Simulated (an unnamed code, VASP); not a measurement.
# YbMn2Sb2 in two plane-wave programs, part 2 of 2

Wanted: the spread between two codes on one cell, functional and k mesh. The cell is taken from a series of runs on this material, whose earlier steps may have relaxed, scaled, displaced or heated it; both programs get it as it stands.

VASP 6.6.1 and the unnamed code.

So far: The structure; the unnamed code: relaxation of cell and atoms, PBEsol, DFT+U.

## Step 3: VASP: relaxation of cell and atoms, PBEsol, DFT+U

Level of this step: PBEsol, DFT+U (Mn d 3.9 eV, Yb f 6 eV), spin-polarised from an antiferromagnetic start; plane waves and PAW (Yb, Mn_pv, Sb) (VASP).

The same cell, functional, mesh and smearing now go to VASP, with its own data sets.

Lines of VASP's logs that name or quote its potential files are left out.

INCAR

```
SYSTEM = YbMn2Sb2
PREC = Accurate
ENCUT = 600
EDIFF = 1E-07
NELM = 200
ISMEAR = 0
SIGMA = 0.02
LREAL = .FALSE.
ALGO = Normal
GGA = PS
NBANDS = 39
ISPIN = 2
MAGMOM = -0 4.47 -4.47 0.01 -0.01
LDAU = .TRUE.
LDAUTYPE = 2
LDAUL = 3 2 -1
LDAUU = 6 3.9 0
LDAUJ = 0 0 0
LDAUPRINT = 1
LASPH = .TRUE.
LMAXMIX = 6
AMIX = 0.2
BMIX = 1E-04
AMIX_MAG = 0.8
BMIX_MAG = 1E-04
LORBIT = 11
LWAVE = .FALSE.
LCHARG = .FALSE.
ISIF = 3
IBRION = 2
NSW = 80
EDIFFG = -0.005
GGA_COMPAT = .FALSE.
NELMIN = 4
KPAR = 2
```

POSCAR

```
YbMn2Sb2
1.0
    4.5220000000      0.0000000000      0.0000000000
   -2.2610000000      3.9161670000      0.0000000000
    0.0000000000      0.0000000000      7.4390000000
Yb Mn Sb
1 2 2
Direct
    0.0000000000      0.0000000000      0.0000000000
    0.3333333333      0.6666666667      0.6200000000
    0.6666666667      0.3333333333      0.3800000000
    0.3333333333      0.6666666667      0.2600000000
    0.6666666667      0.3333333333      0.7400000000
```

KPOINTS

```
Automatic mesh
0
Gamma
9 9 4
0 0 0
```

The projector-augmented-wave data sets are Yb, Mn_pv and Sb (PBE family, release 64).

Started as:

```
$ mpirun -np 2 vasp_std
```

Numbers of over 12 decimals in the logs are rounded to 6 here.

Output:

```text
[banner, memory and clock lines left out]
running    2 mpi-ranks, on    1 nodes
 distrk:  each k-point on    1 cores,    2 groups
 distr:  one band on    1 cores,    1 groups

 POSCAR found type information on POSCAR YbMnSb
 POSCAR found :  3 types and       5 ions
|                                                                             |
|               ----> ADVICE to this user running VASP <----                  |
|                                                                             |
|     You enforced a specific xc type in the INCAR file but a different       |
|     [... a line on the potential file left out ...]
|     I HOPE YOU KNOW WHAT YOU ARE DOING!                                     |
|                                                                             |

 LDA part: xc-table for (Slater+PW92), standard interpolation
 POSCAR, INCAR and KPOINTS ok, starting setup
 FFT: planning ... GRIDC
 FFT: planning ... GRID_SOFT
 FFT: planning ... GRID
 WAVECAR not read
 entering main loop
       N       E                     dE             d eps       ncg     rms          rms(c)
DAV:   1     0.572123921796E+03    0.57212E+03   -0.28750E+04 10702   0.917E+03
DAV:   2     0.631467306557E+02   -0.50898E+03   -0.48547E+03 10103   0.139E+03
DAV:   3    -0.200030222963E+02   -0.83150E+02   -0.81534E+02  9313   0.239E+02
DAV:   4    -0.275128780248E+02   -0.75099E+01   -0.74590E+01 10276   0.633E+01
DAV:   5    -0.298146320055E+02   -0.23018E+01   -0.22995E+01 12659   0.212E+01    0.274E+01
DAV:   6    -0.288622860835E+02    0.95235E+00   -0.18431E+01 10864   0.124E+02    0.265E+01
DAV:   7    -0.292565758579E+02   -0.39429E+00   -0.36010E+00  9914   0.104E+01    0.196E+01
DAV:   8    -0.293278617811E+02   -0.71286E-01   -0.68307E-01 12208   0.182E+01    0.117E+01
DAV:   9    -0.292330866401E+02    0.94775E-01   -0.50369E-01 11600   0.202E+01    0.102E+01
DAV:  10    -0.292550008262E+02   -0.21914E-01   -0.11593E-01  9666   0.197E+00    0.732E+00
DAV:  11    -0.292916957631E+02   -0.36695E-01   -0.64276E-02  9944   0.280E+00    0.396E+00
DAV:  12    -0.292934827482E+02   -0.17870E-02   -0.27073E-02 10599   0.111E+00    0.212E+00
DAV:  13    -0.292935051223E+02   -0.22374E-04   -0.43058E-03 10000   0.896E-01    0.151E+00
DAV:  14    -0.292936703130E+02   -0.16519E-03   -0.10426E-03 12325   0.667E-01    0.773E-01
DAV:  15    -0.292934805374E+02    0.18978E-03   -0.31295E-04  8835   0.129E-01    0.671E-01
DAV:  16    -0.292934100749E+02    0.70462E-04   -0.28272E-04 10545   0.150E-01    0.303E-01
DAV:  17    -0.292934103630E+02   -0.28808E-06   -0.44199E-05 10588   0.716E-02    0.268E-01
DAV:  18    -0.292934096016E+02    0.76134E-06   -0.44993E-06 11046   0.326E-02    0.203E-01
DAV:  19    -0.292934105043E+02   -0.90266E-06   -0.19373E-06 10430   0.109E-02    0.158E-01
DAV:  20    -0.292934103294E+02    0.17490E-06   -0.14782E-06 11425   0.164E-02    0.598E-02
DAV:  21    -0.292934101526E+02    0.17677E-06   -0.92754E-07  9193   0.661E-03    0.952E-03
DAV:  22    -0.292934101818E+02   -0.29138E-07   -0.60497E-08  5203   0.454E-03
   1 F= -.29293410E+02 E0= -.29293410E+02  d E =-.292934E+02  mag=    -0.0000
[... from here on, the cycles between the ionic steps are left out ...]
  19 F= -.29409502E+02 E0= -.29409502E+02  d E =-.259024E-03  mag=     0.0000
  20 F= -.29409502E+02 E0= -.29409502E+02  d E =-.259314E-03  mag=    -0.0000
  21 F= -.29409534E+02 E0= -.29409534E+02  d E =-.319300E-04  mag=     0.0000
  22 F= -.29409533E+02 E0= -.29409533E+02  d E =-.302345E-04  mag=    -0.0000
  23 F= -.29409534E+02 E0= -.29409534E+02  d E =-.314236E-04  mag=     0.0000
  24 F= -.29409534E+02 E0= -.29409534E+02  d E =-.319670E-04  mag=     0.0000
  25 F= -.29409531E+02 E0= -.29409531E+02  d E =0.302128E-05  mag=     0.0000
  26 F= -.29409540E+02 E0= -.29409540E+02  d E =-.514240E-05  mag=    -0.0000
  27 F= -.29409535E+02 E0= -.29409535E+02  d E =-.633132E-06  mag=     0.0000
 curvature:  -0.02 expect dE=-0.719E-06 dE for cont linesearch -0.159E-06
 ZBRENT: bisectioning
 opt :   0.9733  next Energy=   -29.409541 (dE=-0.668E-05)
 bond charge predicted
       N       E                     dE             d eps       ncg     rms          rms(c)
DAV:   1    -0.294096656446E+02   -0.13064E-03   -0.13761E-03 10256   0.121E+00    0.575E-01
DAV:   2    -0.294095658743E+02    0.99770E-04   -0.52760E-04 10336   0.931E-01    0.719E-02
DAV:   3    -0.294095490622E+02    0.16812E-04   -0.55128E-05 11904   0.145E-01    0.721E-02
DAV:   4    -0.294095420914E+02    0.69708E-05   -0.11210E-05 12064   0.869E-02    0.322E-02
DAV:   5    -0.294095386973E+02    0.33942E-05   -0.98126E-06 12736   0.370E-02    0.597E-02
DAV:   6    -0.294095385769E+02    0.12033E-06   -0.29901E-06 12616   0.539E-02    0.276E-02
DAV:   7    -0.294095387795E+02   -0.20258E-06   -0.17955E-06 12206   0.998E-03    0.218E-02
DAV:   8    -0.294095388213E+02   -0.41811E-07   -0.51709E-07 10328   0.124E-02
  28 F= -.29409539E+02 E0= -.29409539E+02  d E =-.442453E-05  mag=     0.0000
 curvature:  -0.88 expect dE=-0.572E-05 dE for cont linesearch -0.343E-05
 trial: gam=-0.11237 g(F)=  0.264E-05 g(S)=  0.384E-05 ort = 0.113E-04 (trialstep = 0.146E+01)
 search vector abs. value=  0.435E-05
 reached required accuracy - stopping structural energy minimisation
```

OUTCAR, selected parts (step 3):

```text
ion  position               nearest neighbor table
   1  0.000  0.000  0.000-   4 3.25   5 3.25   5 3.25   4 3.25   5 3.25   4 3.25
   2  0.333  0.667  0.620-   4 2.68   5 2.76   5 2.76   5 2.76   3 3.16   3 3.16   3 3.16
   3  0.667  0.333  0.380-   5 2.68   4 2.76   4 2.76   4 2.76   2 3.16   2 3.16   2 3.16
   4  0.333  0.667  0.260-   2 2.68   3 2.76   3 2.76   3 2.76   1 3.25   1 3.25   1 3.25
   5  0.667  0.333  0.740-   3 2.68   2 2.76   2 2.76   2 2.76   1 3.25   1 3.25   1 3.25

  LATTYP: Found a hexagonal cell.
 ALAT       =     4.5220000000
 C/A-ratio  =     1.6450685537

 Subroutine GETGRP returns: Found 12 space group operations
 (whereof 12 operations were pure point group operations)

The static configuration has the point symmetry D_3d.

 Found     43 irreducible k-points:

   k-points           NKPTS =     43   k-points in BZ     NKDIM =     43   number of bands    NBANDS=     39

   dimension x,y,z NGX =    36 NGY =   36 NGZ =   60
   dimension x,y,z NGXF=    72 NGYF=   72 NGZF=  120

   ENCUT  =  600.0 eV  44.10 Ry    6.64 a.u.   9.03  9.03 14.86*2*pi/ulx,y,z

   NELECT =      60.0000    total number of electrons

 k-points in reciprocal lattice and weights: Automatic mesh
   0.00000000  0.00000000  0.00000000       0.003
   0.11111111 -0.00000000  0.00000000       0.019
   0.22222222  0.00000000  0.00000000       0.019
   0.33333333  0.00000000  0.00000000       0.019
   0.44444444  0.00000000  0.00000000       0.019
   0.11111111  0.11111111  0.00000000       0.019
   0.22222222  0.11111111  0.00000000       0.037
   0.33333333  0.11111111  0.00000000       0.037
   0.44444444  0.11111111  0.00000000       0.019
[...]
0.33333333  0.22222222  0.50000000       0.037
   0.33333333  0.33333333  0.50000000       0.006

atom =   1  type =  1  l = 3

 onsite density matrix

spin component  1

  0.9870 -0.0000  0.0000 -0.0003  0.0000 -0.0000 -0.0000
 -0.0000  0.9867 -0.0000  0.0000 -0.0000  0.0000 -0.0000
  0.0000 -0.0000  0.9878 -0.0000 -0.0000 -0.0000 -0.0000
 -0.0003  0.0000 -0.0000  0.9883 -0.0000  0.0000  0.0000
  0.0000 -0.0000 -0.0000 -0.0000  0.9878 -0.0000  0.0000
 -0.0000  0.0000 -0.0000  0.0000 -0.0000  0.9867 -0.0000
 -0.0000 -0.0000 -0.0000  0.0000  0.0000 -0.0000  0.9888

spin component  2

 occupancies and eigenvectors

  o =  0.9867  v = -0.0000  0.9999  0.0000 -0.0000  0.0142  0.0000 -0.0000  0.0000  0.0000  0.0000  0.0000  0.0000  0.0000  0.0000      0.0000  0.0000  0.0000  0.0000  0.0000  0.0000  0.0000  0.0000  0.0000  0.0000  0.0000  0.0000  0.0000  0.0000
  o =  0.9867  v =  0.0000  0.0000  0.0000  0.0000  0.0000  0.0000  0.0000 -0.0000  0.9999  0.0000 -0.0000  0.0142  0.0000 -0.0000      0.0000  0.0000  0.0000  0.0000  0.0000  0.0000  0.0000  0.0000  0.0000  0.0000  0.0000  0.0000  0.0000  0.0000
[...]
o =  0.0334  v = -0.0000  0.5858 -0.0000 -0.0000  0.8105  0.0000  0.0000  0.0000  0.0000  0.0000      0.0000  0.0000  0.0000  0.0000  0.0000  0.0000  0.0000  0.0000  0.0000  0.0000
  o =  0.0603  v = -0.5858  0.0000  0.0000  0.8105 -0.0000  0.0000  0.0000  0.0000  0.0000  0.0000      0.0000  0.0000  0.0000  0.0000  0.0000  0.0000  0.0000  0.0000  0.0000  0.0000
  o =  0.0603  v = -0.0000 -0.8105 -0.0000  0.0000  0.5858  0.0000  0.0000  0.0000  0.0000  0.0000      0.0000  0.0000  0.0000  0.0000  0.0000  0.0000  0.0000  0.0000  0.0000  0.0000
  o =  0.0658  v =  0.0000  0.0000 -1.0000 -0.0000 -0.0000  0.0000  0.0000  0.0000  0.0000  0.0000      0.0000  0.0000  0.0000  0.0000  0.0000  0.0000  0.0000  0.0000  0.0000  0.0000
  o =  0.9180  v =  0.0000  0.0000  0.0000  0.0000  0.0000  0.3521  0.0000 -0.0000  0.9360  0.0000      0.0000  0.0000  0.0000  0.0000  0.0000  0.0000  0.0000  0.0000  0.0000  0.0000
  o =  0.9180  v =  0.0000  0.0000  0.0000  0.0000  0.0000  0.0000 -0.9360  0.0000  0.0000 -0.3521      0.0000  0.0000  0.0000  0.0000  0.0000  0.0000  0.0000  0.0000  0.0000  0.0000
  o =  0.9249  v =  0.0000  0.0000  0.0000  0.0000  0.0000  0.0000  0.0000  1.0000  0.0000 -0.0000      0.0000  0.0000  0.0000  0.0000  0.0000  0.0000  0.0000  0.0000  0.0000  0.0000
  o =  0.9276  v =  0.0000  0.0000  0.0000  0.0000  0.0000 -0.9360  0.0000 -0.0000  0.3521  0.0000      0.0000  0.0000  0.0000  0.0000  0.0000  0.0000  0.0000  0.0000  0.0000  0.0000
  o =  0.9276  v =  0.0000  0.0000  0.0000  0.0000  0.0000  0.0000 -0.3521  0.0000  0.0000  0.9360      0.0000  0.0000  0.0000  0.0000  0.0000  0.0000  0.0000  0.0000  0.0000  0.0000

 average (electrostatic) potential at core
       1 -29.9018       2 -70.3093       3 -70.3093       4 -86.5326       5 -86.5326

 E-fermi :   5.3892

 spin component 1
 k-point     1 :       0.0000    0.0000    0.0000
  band No.  band energies     occupation
    ...
     26       4.0580      1.00000
     27       4.0776      1.00000
     28       4.9772      1.00000
     29       5.1623      1.00000
     30       5.1623      1.00000
     31       6.4563      0.00000
     32       6.6441      0.00000
     33       6.6441      0.00000
     34       7.0964      0.00000
     35       7.4698      0.00000
    ...

 k-point     2 :       0.1111   -0.0000    0.0000
  band No.  band energies     occupation
    ...
     26       4.0607      1.00000
     27       4.0874      1.00000
     28       4.4750      1.00000
     29       4.8563      1.00000
     30       4.9473      1.00000
     31       6.3211      0.00000
     32       6.6750      0.00000
     33       7.0666      0.00000
     34       7.3192      0.00000
     35       7.6448      0.00000
    ...

 k-point     3 :       0.2222    0.0000    0.0000
  band No.  band energies     occupation
    ...
     26       4.0618      1.00000
     27       4.1056      1.00000
     28       4.1215      1.00000
     29       4.5052      1.00000
     30       4.5249      1.00000
     31       5.9587      0.00000
     32       6.7923      0.00000
     33       7.1040      0.00000
     34       7.4695      0.00000
     35       7.5421      0.00000
    ...

 k-point     4 :       0.3333    0.0000    0.0000
  band No.  band energies     occupation
    ...
     26       4.0631      1.00000
     27       4.0687      1.00000
     28       4.1037      1.00000
     29       4.1745      1.00000
     30       4.2183      1.00000
     31       5.6742      0.00000
     32       6.8439      0.00000
     33       6.9556      0.00000
     34       7.1380      0.00000
     35       7.5283      0.00000
    ...

 k-point     5 :       0.4444    0.0000    0.0000
  band No.  band energies     occupation
    ...
     26       4.0560      1.00000
     27       4.0662      1.00000
     28       4.0676      1.00000
     29       4.0982      1.00000
     30       4.1575      1.00000
     31       5.5129      0.00000
     32       6.5906      0.00000
     33       7.0091      0.00000
     34       7.1057      0.00000
     35       7.3651      0.00000
    ...

 k-point     6 :       0.1111    0.1111    0.0000
  band No.  band energies     occupation
    ...
     26       4.0631      1.00000
     27       4.0967      1.00000
     28       4.1678      1.00000
     29       4.4315      1.00000
     30       4.7699      1.00000
     31       6.1517      0.00000
     32       6.7066      0.00000
     33       7.1917      0.00000
     34       7.4915      0.00000
     35       7.6294      0.00000
    ...

  Total        0.0027425      0.0027425     -0.0195815     -0.0000000     -0.0000000     -0.0000000
  in kB        0.0334527      0.0334527     -0.2388512     -0.0000000     -0.0000000     -0.0000000
  external PRESSURE =      -0.0573153 kB  Pullay stress =       0.0000000 kB

  energy-cutoff  :      600.00
  volume of cell :      131.35
      direct lattice vectors                 reciprocal lattice vectors
     4.547887233 -0.000000000 -0.000000000     0.219882321  0.126949113 -0.000000000
    -2.273943617  3.938586004 -0.000000000     0.000000000  0.253898226 -0.000000000
    -0.000000000  0.000000000  7.332951803     0.000000000  0.000000000  0.136370731

 POSITION                                       TOTAL-FORCE (eV/Angst)
 -----------------------------------------------------------------------------------
     -0.00000      0.00000      0.00000        -0.000000      0.000000      0.000000
     -0.00000      2.62572      4.58498        -0.000000      0.000000      0.003287
      2.27394      1.31286      2.74797         0.000000     -0.000000     -0.003287
     -0.00000      2.62572      1.78639         0.000000     -0.000000     -0.004069
      2.27394      1.31286      5.54656        -0.000000      0.000000      0.004069
 -----------------------------------------------------------------------------------
    total drift:                                0.000000     -0.000000      0.000000

  FREE ENERGIE OF THE ION-ELECTRON SYSTEM (eV)
  ---------------------------------------------------
  free  energy   TOTEN  =       -29.4095388213 eV

  energy  without entropy=      -29.4095388213  energy(sigma->0) =      -29.40953882

 reached required accuracy - stopping structural energy minimisation

 total charge
# of ion       s       p       d       f       tot
--------------------------------------------------
    1        2.105   6.039   0.289  13.819  22.252
    2        0.279   6.204   4.852   0.000  11.335
    3        0.279   6.204   4.852   0.000  11.335
    4        1.110   1.445   0.018   0.000   2.573
    5        1.110   1.445   0.018   0.000   2.573
--------------------------------------------------
tot          4.883  21.337  10.030  13.819  50.068

 magnetization (x)
# of ion       s       p       d       f       tot
--------------------------------------------------
    1        0.000   0.000   0.000   0.000   0.000
    2        0.053   0.056   4.353   0.000   4.462
    3       -0.053  -0.056  -4.353   0.000  -4.462
    4       -0.000   0.016  -0.003   0.000   0.013
    5        0.000  -0.016   0.003   0.000  -0.013
--------------------------------------------------
tot          0.000   0.000  -0.000   0.000  -0.000

[... 1 further part left out ...]
```

CONTCAR:

```
YbMn2Sb2
   1.00000000000000
     4.5478872333756577   -0.0000000000000000   -0.0000000000000000
    -2.2739436166878289    3.9385860038305109   -0.0000000000000000
    -0.0000000000000000    0.0000000000000000    7.3329518034512420
  Yb              Mn              Sb
     1     2     2
Direct
     0.0000000000000000    0.0000000000000000    0.0000000000000000
     0.3333333332999970    0.6666666667000030    0.6252570211865314
     0.6666666667000030    0.3333333332999970    0.3747429788134687
     0.3333333332999970    0.6666666667000030    0.2436109402463770
     0.6666666667000030    0.3333333332999970    0.7563890597536234
```

The magnetic state follows from one typed start and may not be the lowest. DFT+U on an f shell has many metastable occupations, and no search among them was made. The run keeps the 12 symmetry operations of its start, so it cannot find a distortion of lower symmetry.

## Step 4: Comparison

Known differences besides the potentials themselves: VASP starts from the moments at which the unnamed code ended; U acts on the PAW sphere in VASP and on atomic orbitals in the unnamed code, so only states and trends compare; the data sets hold 84 valence electrons in the unnamed code (on its default PAW (the set named soft_2) files) and 60 in VASP; the cutoff is 420 eV in the unnamed code and 600 eV in VASP; the unnamed code makes its cores anew for this functional, VASP keeps those of its PBE data sets; the unnamed code adds a Pulay correction to the stress that steers its cell, VASP none; site moments are counted in spheres of each program's own size. Total energies have different zeros and are not compared.

Compared:

| quantity | unnamed code | VASP | difference |
| --- | --- | --- | --- |
| volume (Å³) | 131.64 | 131.35 | +0.22 % |
| edge a after relaxation, in the typed setting (Å) | 4.552 | 4.548 | +0.09 % |
| edge c after relaxation, in the typed setting (Å) | 7.336 | 7.333 | +0.04 % |
| moment on Mn2 (μB) | 4.47 | 4.46 | +0.01 |
| moment on Mn3 (μB) | -4.47 | -4.46 | -0.01 |

VASP's last cycles still show a density residual of 2e-03, so its state may not be settled.

## Step 5: Summary of results

| Quantity | Value |
| --- | --- |
| difference in volume (relaxation of cell and atoms, PBEsol, DFT+U) | 0.22 % |

The difference in volume is 0.22 % (relaxation of cell and atoms, PBEsol, DFT+U). The data sets hold unlike numbers of valence electrons (84 in the unnamed code and 60 in VASP), so part of the differences may come from the potentials. How closely two codes agree says nothing of how well the functional describes the real material.

[Lines on the potential files, build, host, timing and source positions are cut from VASP's logs without a mark.]

[Logs are printed without paths, hosts, clocks, repeated set-up lines and the standing remarks that a program may print on its own settings, such as how far it seeks lower states.]

[Hosts, paths, dates, database ids (printed as entryN), source tags and the programs' standing remarks are cut or masked in the printed files.]

[VASP runs that did not converge can be left out without a line of their own.]
